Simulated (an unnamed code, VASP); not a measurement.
# WC (Qusongite) in two plane-wave programs

Wanted: the spread between two codes on one cell, functional and k mesh. The cell is taken from a series of runs on this material, whose earlier steps may have relaxed, scaled, displaced or heated it; both programs get it as it stands.

Method: plane waves, with VASP 6.6.1 beside it; PBEsol, in the unnamed code.

## (1) The starting structure

Symmetry: P-6m2, No. 187, hexagonal system. Conventional cell: a = 2.867 Å, b = 2.867 Å, c = 2.804 Å, α = 90.00°, β = 90.00°, γ = 120.00°. W has 6 C at 2.17 Å nearest. Nearest to C lie 6 W at 2.17 Å. Farther neighbours are not listed.

## (2) VASP: zone-centre phonons, PBEsol

Second derivatives magnify differences that forces hide, and they need a tight electronic threshold.

Lines of VASP's logs that name or quote its potential files are left out.

INCAR

```
SYSTEM = WC
PREC = Accurate
ENCUT = 600
EDIFF = 1E-08
NELM = 120
ISMEAR = 1
SIGMA = 0.2
LREAL = .FALSE.
ALGO = Normal
GGA = PS
NBANDS = 11
LASPH = .TRUE.
LORBIT = 11
LWAVE = .FALSE.
LCHARG = .FALSE.
ISIF = 2
IBRION = 8
GGA_COMPAT = .FALSE.
KPAR = 2
```

POSCAR

```
WC
1.0
    2.8667947965      0.0000000000      0.0000000000
   -1.4333973983      2.4827171212      0.0000000000
    0.0000000000      0.0000000000      2.8044520564
W C
1 1
Direct
    0.0000000000      0.0000000000      0.0000000000
    0.6666666667      0.3333333333      0.5000000000
```

KPOINTS

```
Automatic mesh
0
Gamma
18 18 16
0 0 0
```

PAW data sets: W and C (PBE family, release 64).

On the command line:

```sh
$ mpirun -np 2 vasp_std
```

Numbers of over 12 decimals in the logs are rounded to 6 here.

Output:

```text
[banner, memory and clock lines left out]
running    2 mpi-ranks, on    1 nodes
 distrk:  each k-point on    1 cores,    2 groups
 distr:  one band on    1 cores,    1 groups

 POSCAR found type information on POSCAR W C
 POSCAR found :  2 types and       2 ions
|                                                                             |
|               ----> ADVICE to this user running VASP <----                  |
|                                                                             |
|     You enforced a specific xc type in the INCAR file but a different       |
|     [... a line on the potential file left out ...]
|     I HOPE YOU KNOW WHAT YOU ARE DOING!                                     |
|                                                                             |

 LDA part: xc-table for (Slater+PW92), standard interpolation
 POSCAR, INCAR and KPOINTS ok, starting setup
 FFT: planning ... GRIDC
 FFT: planning ... GRID_SOFT
 FFT: planning ... GRID
 WAVECAR not read
 entering main loop
       N       E                     dE             d eps       ncg     rms          rms(c)
DAV:   1     0.286871205965E+02    0.28687E+02   -0.55104E+03  7326   0.931E+02
DAV:   2    -0.247687810986E+02   -0.53456E+02   -0.50717E+02  8386   0.217E+02
DAV:   3    -0.269070885887E+02   -0.21383E+01   -0.21105E+01  9294   0.361E+01
DAV:   4    -0.269219157689E+02   -0.14827E-01   -0.14822E-01  7985   0.340E+00
DAV:   5    -0.269219780585E+02   -0.62290E-04   -0.62287E-04  8913   0.220E-01    0.370E+01
DAV:   6    -0.240781713328E+02    0.28438E+01   -0.12157E+01  8680   0.217E+01    0.128E+01
DAV:   7    -0.240037560467E+02    0.74415E-01   -0.56619E-01  7539   0.610E+00    0.877E+00
DAV:   8    -0.239630865633E+02    0.40669E-01   -0.87589E-02  8034   0.217E+00    0.193E+00
DAV:   9    -0.239580634126E+02    0.50232E-02   -0.13606E-02  7968   0.752E-01    0.159E-01
DAV:  10    -0.239580105832E+02    0.52829E-04   -0.80970E-04  8640   0.239E-01    0.165E-01
DAV:  11    -0.239579982090E+02    0.12374E-04   -0.89651E-05  8903   0.676E-02    0.135E-02
DAV:  12    -0.239579956708E+02    0.25381E-05   -0.49548E-06  8310   0.151E-02    0.675E-03
DAV:  13    -0.239579956688E+02    0.20052E-08   -0.22422E-07  8400   0.457E-03    0.737E-04
DAV:  14    -0.239579956517E+02    0.17096E-07   -0.40221E-09  4726   0.488E-04    0.138E-03
DAV:  15    -0.239579956708E+02   -0.19061E-07   -0.24769E-09  3894   0.415E-04    0.252E-04
DAV:  16    -0.239579956691E+02    0.16857E-08   -0.17355E-10  3780   0.131E-04
   1 F= -.23957996E+02 E0= -.23957944E+02  d E =-.153602E-03
 Linear response reoptimize wavefunctions to high precision
DAV:   1    -0.239579956705E+02   -0.14163E-08   -0.24646E-11  4104   0.365E-05
DAV:   2    -0.239579956705E+02   -0.61391E-11   -0.18177E-12  3762   0.135E-05
 Linear response DOF=           4
 Linear response progress:
  Degree of freedom:   1/  4
       N       E                     dE             d eps       ncg     rms          rms(c)
RMM:   1    -0.109742007177E+00   -0.10974E+00   -0.86188E-02 65136   0.195E+00
RMM:   2    -0.106791044203E+00    0.29510E-02   -0.19374E-03 49632   0.358E-01    0.217E-01
RMM:   3    -0.105842251535E+00    0.94879E-03   -0.33021E-04 51929   0.114E-01    0.127E-01
RMM:   4    -0.105415841778E+00    0.42641E-03   -0.52883E-04 52067   0.143E-01    0.200E-02
RMM:   5    -0.105433103173E+00   -0.17261E-04    0.16092E-06 53914   0.167E-02    0.393E-03
RMM:   6    -0.105435559994E+00   -0.24568E-05   -0.18004E-07 53793   0.224E-03    0.138E-03
RMM:   7    -0.105435497426E+00    0.62568E-07    0.51163E-08 53407   0.989E-04    0.110E-04
RMM:   8    -0.105434657616E+00    0.83981E-06    0.58283E-08 55216   0.201E-04    0.223E-05
RMM:   9    -0.105434672163E+00   -0.14547E-07    0.47941E-08 56192   0.368E-05    0.532E-06
RMM:  10    -0.105434661574E+00    0.10589E-07    0.64373E-10 56267   0.942E-06    0.226E-06
RMM:  11    -0.105434657470E+00    0.41040E-08   -0.82946E-10 47826   0.569E-06    0.511E-07
 first order change of Fermi-energy  -0.58539E-04
 force on displaced ion       1 direction 1 : -17.782   0.002   0.000
 Linear response progress:
  Degree of freedom:   2/  4
       N       E                     dE             d eps       ncg     rms          rms(c)
RMM:   1    -0.115151029979E+00   -0.11515E+00   -0.92965E-02 23862   0.200E+00
RMM:   2    -0.111404480667E+00    0.37465E-02   -0.23007E-03 17463   0.408E-01    0.178E-01
RMM:   3    -0.110760557838E+00    0.64392E-03   -0.22435E-04 18288   0.105E-01    0.986E-02
RMM:   4    -0.110661581514E+00    0.98976E-04   -0.37332E-04 18174   0.129E-01    0.144E-02
RMM:   5    -0.110675676396E+00   -0.14095E-04   -0.27063E-06 19091   0.138E-02    0.476E-03
RMM:   6    -0.110688479671E+00   -0.12803E-04    0.24671E-08 19011   0.210E-03    0.112E-03
RMM:   7    -0.110689277692E+00   -0.79802E-06    0.17370E-09 18719   0.706E-04    0.238E-04
RMM:   8    -0.110689020983E+00    0.25671E-06   -0.42349E-09 19406   0.162E-04    0.646E-05
RMM:   9    -0.110688605935E+00    0.41505E-06   -0.27579E-10 19662   0.571E-05    0.480E-06
RMM:  10    -0.110688582732E+00    0.23203E-07    0.13063E-10 19848   0.131E-05    0.160E-06
RMM:  11    -0.110688582152E+00    0.58034E-09   -0.66809E-10 16127   0.517E-06    0.295E-07
 first order change of Fermi-energy  -0.48864E-03
 force on displaced ion       1 direction 3 :   0.000   0.000 -17.088
 Linear response progress:
  Degree of freedom:   3/  4
       N       E                     dE             d eps       ncg     rms          rms(c)
RMM:   1    -0.118014852433E+00   -0.11801E+00    0.50558E-02 76749   0.206E+00
RMM:   2    -0.116375980970E+00    0.16389E-02   -0.21517E-03 50536   0.441E-01    0.220E-01
RMM:   3    -0.116648122355E+00   -0.27214E-03   -0.45674E-04 47973   0.146E-01    0.117E-01
RMM:   4    -0.117437166904E+00   -0.78904E-03   -0.34098E-04 48059   0.120E-01    0.268E-02
RMM:   5    -0.117397365021E+00    0.39802E-04   -0.49170E-06 52651   0.204E-02    0.144E-03
RMM:   6    -0.117413871243E+00   -0.16506E-04   -0.33676E-07 52689   0.274E-03    0.528E-04
RMM:   7    -0.117410173583E+00    0.36977E-05   -0.10418E-08 53422   0.457E-04    0.897E-05
RMM:   8    -0.117410404930E+00   -0.23135E-06    0.21341E-08 54215   0.868E-05    0.357E-05
RMM:   9    -0.117410255672E+00    0.14926E-06    0.14385E-08 55790   0.233E-05    0.292E-06
RMM:  10    -0.117410245989E+00    0.96830E-08   -0.22536E-09 50683   0.707E-06    0.129E-06
 first order change of Fermi-energy   0.49166E-05
 force on displaced ion       2 direction 1 : -17.783   0.002   0.000
 Linear response progress:
  Degree of freedom:   4/  4
       N       E                     dE             d eps       ncg     rms          rms(c)
RMM:   1    -0.122075156415E+00   -0.12208E+00    0.65283E-02 27023   0.216E+00
RMM:   2    -0.121318863869E+00    0.75629E-03   -0.22817E-03 17908   0.463E-01    0.194E-01
RMM:   3    -0.121441061473E+00   -0.12220E-03   -0.80909E-04 16922   0.187E-01    0.944E-02
RMM:   4    -0.122359137058E+00   -0.91808E-03   -0.58416E-04 17414   0.145E-01    0.220E-02
RMM:   5    -0.122347128176E+00    0.12009E-04   -0.11701E-05 18403   0.248E-02    0.309E-03
RMM:   6    -0.122385047107E+00   -0.37919E-04   -0.98268E-07 17907   0.613E-03    0.468E-04
RMM:   7    -0.122384710054E+00    0.33705E-06   -0.60335E-08 18896   0.103E-03    0.156E-04
RMM:   8    -0.122383854621E+00    0.85543E-06   -0.11745E-08 18948   0.118E-04    0.517E-05
RMM:   9    -0.122383650149E+00    0.20447E-06    0.73463E-10 19208   0.454E-05    0.144E-05
RMM:  10    -0.122383563419E+00    0.86730E-07    0.78703E-10 19450   0.204E-05    0.126E-06
RMM:  11    -0.122383554851E+00    0.85681E-08   -0.77271E-10 18569   0.604E-06    0.762E-07
 first order change of Fermi-energy   0.26072E-03
 force on displaced ion       2 direction 3 :  -0.000   0.000 -17.087
 Linear response finished
```

From OUTCAR (step 2):

```text
ion  position               nearest neighbor table
   1  0.000  0.000  0.000-   2 2.17   2 2.17   2 2.17   2 2.17   2 2.17   2 2.17
   2  0.667  0.333  0.500-   1 2.17   1 2.17   1 2.17   1 2.17   1 2.17   1 2.17

  LATTYP: Found a hexagonal cell.
 ALAT       =     2.8667947965
 C/A-ratio  =     0.9782535045

 Subroutine GETGRP returns: Found 12 space group operations
 (whereof 12 operations were pure point group operations)

The static configuration has the point symmetry D_3h.

 Found    333 irreducible k-points:

   k-points           NKPTS =    333   k-points in BZ     NKDIM =    333   number of bands    NBANDS=     11

   dimension x,y,z NGX =    24 NGY =   24 NGZ =   24
   dimension x,y,z NGXF=    48 NGYF=   48 NGZF=   48

   ENCUT  =  600.0 eV  44.10 Ry    6.64 a.u.   5.73  5.73  5.60*2*pi/ulx,y,z

   NELECT =      10.0000    total number of electrons

 k-points in reciprocal lattice and weights: Automatic mesh
   0.00000000  0.00000000  0.00000000       0.000
   0.05555556  0.00000000  0.00000000       0.001
   0.11111111  0.00000000  0.00000000       0.001
   0.16666667  0.00000000  0.00000000       0.001
   0.22222222  0.00000000  0.00000000       0.001
   0.27777778  0.00000000  0.00000000       0.001
   0.33333333  0.00000000  0.00000000       0.001
   0.38888889  0.00000000  0.00000000       0.001
   0.44444444  0.00000000  0.00000000       0.001
[...]
0.33333333  0.27777778  0.50000000       0.002
   0.33333333  0.33333333  0.50000000       0.000

 average (electrostatic) potential at core
       1 -36.4676       2 -45.8113

  Total        1.6084301      1.6084301      1.6848076     -0.0000000     -0.0000000      0.0000000
  in kB      129.1043607    129.1043607    135.2349728     -0.0000000     -0.0000000      0.0000000
  external PRESSURE =     131.1478981 kB  Pullay stress =       0.0000000 kB

  energy-cutoff  :      600.00
  volume of cell :       19.96
      direct lattice vectors                 reciprocal lattice vectors
     2.866794796  0.000000000  0.000000000     0.348821618  0.201392255  0.000000000
    -1.433397398  2.482717121  0.000000000     0.000000000  0.402784510  0.000000000
     0.000000000  0.000000000  2.804452056     0.000000000  0.000000000  0.356575894

 POSITION                                       TOTAL-FORCE (eV/Angst)
 -----------------------------------------------------------------------------------
      0.00000      0.00000      0.00000        -0.000000      0.000000      0.000000
      1.43340      0.82757      1.40223         0.000000      0.000000      0.000000
 -----------------------------------------------------------------------------------
    total drift:                               -0.000000      0.000000      0.000000

 Eigenvectors and eigenvalues of the dynamical matrix
 ----------------------------------------------------

   1 f  =   19.633906 THz   123.363468 2PiTHz  654.916599 cm-1    81.199273 meV
             X         Y         Z           dx          dy          dz
      0.000000  0.000000  0.000000    -0.185302    0.164263    0.000000
      1.433397  0.827572  1.402226     0.725004   -0.642690    0.000000

   2 f  =   19.633906 THz   123.363468 2PiTHz  654.916599 cm-1    81.199273 meV
             X         Y         Z           dx          dy          dz
      0.000000  0.000000  0.000000     0.164263    0.185302    0.000000
      1.433397  0.827572  1.402226    -0.642690   -0.725004    0.000000

   3 f  =   19.245571 THz   120.923492 2PiTHz  641.963162 cm-1    79.593252 meV
             X         Y         Z           dx          dy          dz
      0.000000  0.000000  0.000000    -0.000000    0.000000   -0.247645
      1.433397  0.827572  1.402226     0.000000    0.000000    0.968851

   4 f/i=    0.000161 THz     0.001011 2PiTHz    0.005365 cm-1     0.000665 meV
             X         Y         Z           dx          dy          dz
      0.000000  0.000000  0.000000     0.000000   -0.000000    0.968851
      1.433397  0.827572  1.402226    -0.000000    0.000000    0.247645

   5 f/i=    0.000207 THz     0.001298 2PiTHz    0.006892 cm-1     0.000855 meV
             X         Y         Z           dx          dy          dz
      0.000000  0.000000  0.000000    -0.307740    0.918682   -0.000000
      1.433397  0.827572  1.402226    -0.078654    0.234803    0.000000

   6 f/i=    0.000207 THz     0.001298 2PiTHz    0.006892 cm-1     0.000855 meV
             X         Y         Z           dx          dy          dz
      0.000000  0.000000  0.000000    -0.918682   -0.307740    0.000000
      1.433397  0.827572  1.402226    -0.234803   -0.078654    0.000000

 ELASTIC MODULI CONTR FROM IONIC RELAXATION (kBar)
 Direction    XX          YY          ZZ          XY          YZ          ZX
 --------------------------------------------------------------------------------
 XX        -241.4357    241.4357     -0.0000      0.0000     -0.0000     -0.0000
 YY         241.4357   -241.4357      0.0000      0.0000      0.0000      0.0000
 ZZ          -0.0000      0.0000     -0.0000      0.0000     -0.0000     -0.0000
 XY           0.0000      0.0000      0.0000   -241.4357     -0.0000     -0.0000
 YZ          -0.0000      0.0000     -0.0000     -0.0000     -0.0000     -0.0000
 ZX          -0.0000      0.0000     -0.0000     -0.0000     -0.0000     -0.0000
 --------------------------------------------------------------------------------
```

The data set W keeps the semicore shell frozen, which is cheaper and a little less accurate.

(Continued in part 2 of 2.)

[Lines on the potential files, build, host, timing and source positions are cut from VASP's logs without a mark.]

[Logs are printed without paths, hosts, clocks, repeated set-up lines and the standing remarks that a program may print on its own settings, such as how far it seeks lower states.]

[Hosts, paths, dates, database ids (printed as entryN), source tags and the programs' standing remarks are cut or masked in the printed files.]

[VASP runs that did not converge can be left out without a line of their own.]
